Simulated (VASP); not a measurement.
## A VASP 6.6.1 single-point calculation on BiSb

INCAR

```
PREC = Accurate
LASPH = .TRUE.
ISIF = 2
IBRION = -1
ENCUT = 520
NELM = 72
LWAVE = .FALSE.
ISMEAR = 1
LCHARG = .FALSE.
LREAL = .FALSE.
GGA = PE
SIGMA = 3
EDIFF = 1E-7
NBANDS = 17
NSW = 0
```

KPOINTS

```
KPOINTS created by Atomic Simulation Environment
0
Gamma
8 8 8
0 0 0
```

POSCAR

```
Sb Bi
 1.0000000000000000
     2.2180169950313955    1.2805727091652075    3.8982356267945248
    -2.2180169950313955    1.2805727091652075    3.8982356267945248
     0.0000000000000000   -2.5611454182804150    3.8982356268109499
 Sb  Bi
   1   1
Cartesian
 -0.0000000000000000  0.0000000000383702  8.9745705097843462
 -0.0000000000000001  0.0000000000116297  2.7201205827613646
```

The recommended PBE PAW datasets give the neutral cell 20 valence electrons.

Command

```
mpirun -np 1 vasp_std
```

OSZICAR

```
N       E                     dE             d eps       ncg     rms          rms(c)
DAV:   1     0.154747276729E+03    0.15475E+03   -0.10006E+04  2210   0.119E+03
DAV:   2     0.344125316081E+01   -0.15131E+03   -0.14808E+03  2487   0.303E+02
DAV:   3    -0.741943305815E+01   -0.10861E+02   -0.10773E+02  2680   0.889E+01
DAV:   4    -0.769897006301E+01   -0.27954E+00   -0.27945E+00  2853   0.160E+01
DAV:   5    -0.770967036207E+01   -0.10700E-01   -0.10710E-01  3116   0.279E+00    0.198E+00
DAV:   6    -0.769694081863E+01    0.12730E-01   -0.42295E-02  3015   0.163E+00    0.115E+00
DAV:   7    -0.769790841453E+01   -0.96760E-03   -0.14432E-02  2707   0.813E-01    0.392E-01
DAV:   8    -0.769830652997E+01   -0.39812E-03   -0.19894E-03  2676   0.328E-01    0.323E-02
DAV:   9    -0.769831039612E+01   -0.38661E-05   -0.13986E-04  2743   0.768E-02    0.173E-02
DAV:  10    -0.769832105613E+01   -0.10660E-04   -0.26163E-05  2487   0.334E-02    0.362E-03
DAV:  11    -0.769832172394E+01   -0.66781E-06   -0.12831E-06  3108   0.109E-02    0.255E-03
DAV:  12    -0.769832152671E+01    0.19723E-06    0.24767E-07  2407   0.434E-03    0.459E-04
DAV:  13    -0.769832165254E+01   -0.12583E-06    0.33197E-07  1543   0.139E-03    0.146E-04
DAV:  14    -0.769832165451E+01   -0.19718E-08    0.17643E-07  1201   0.713E-04
   1 F= -.76983217E+01 E0= -.77516439E+01  d E =0.159967E+00
```

It converged. Results: gap between bands v and c on the k mesh 0.11 eV; least direct gap on the k mesh 0.42 eV; pressure 2.3 GPa; largest force 0.78 eV/Å. Band v is the last that the valence electrons fill when counted band by band, and c is the next.

Find the fault in these files.

Smearing far too wide. On sound settings PBE gives a gap of 0.08 eV on its mesh and a pressure of 1.9 GPa for the intended cell. This run's energy (σ→0) differs from it by 141 meV an atom.

Timing: the VASP run behind this (2 atoms in its input) took 73 s (wall time) on one MPI rank of Intel Xeon Platinum 8488C. The host was shared, so the time is rough.
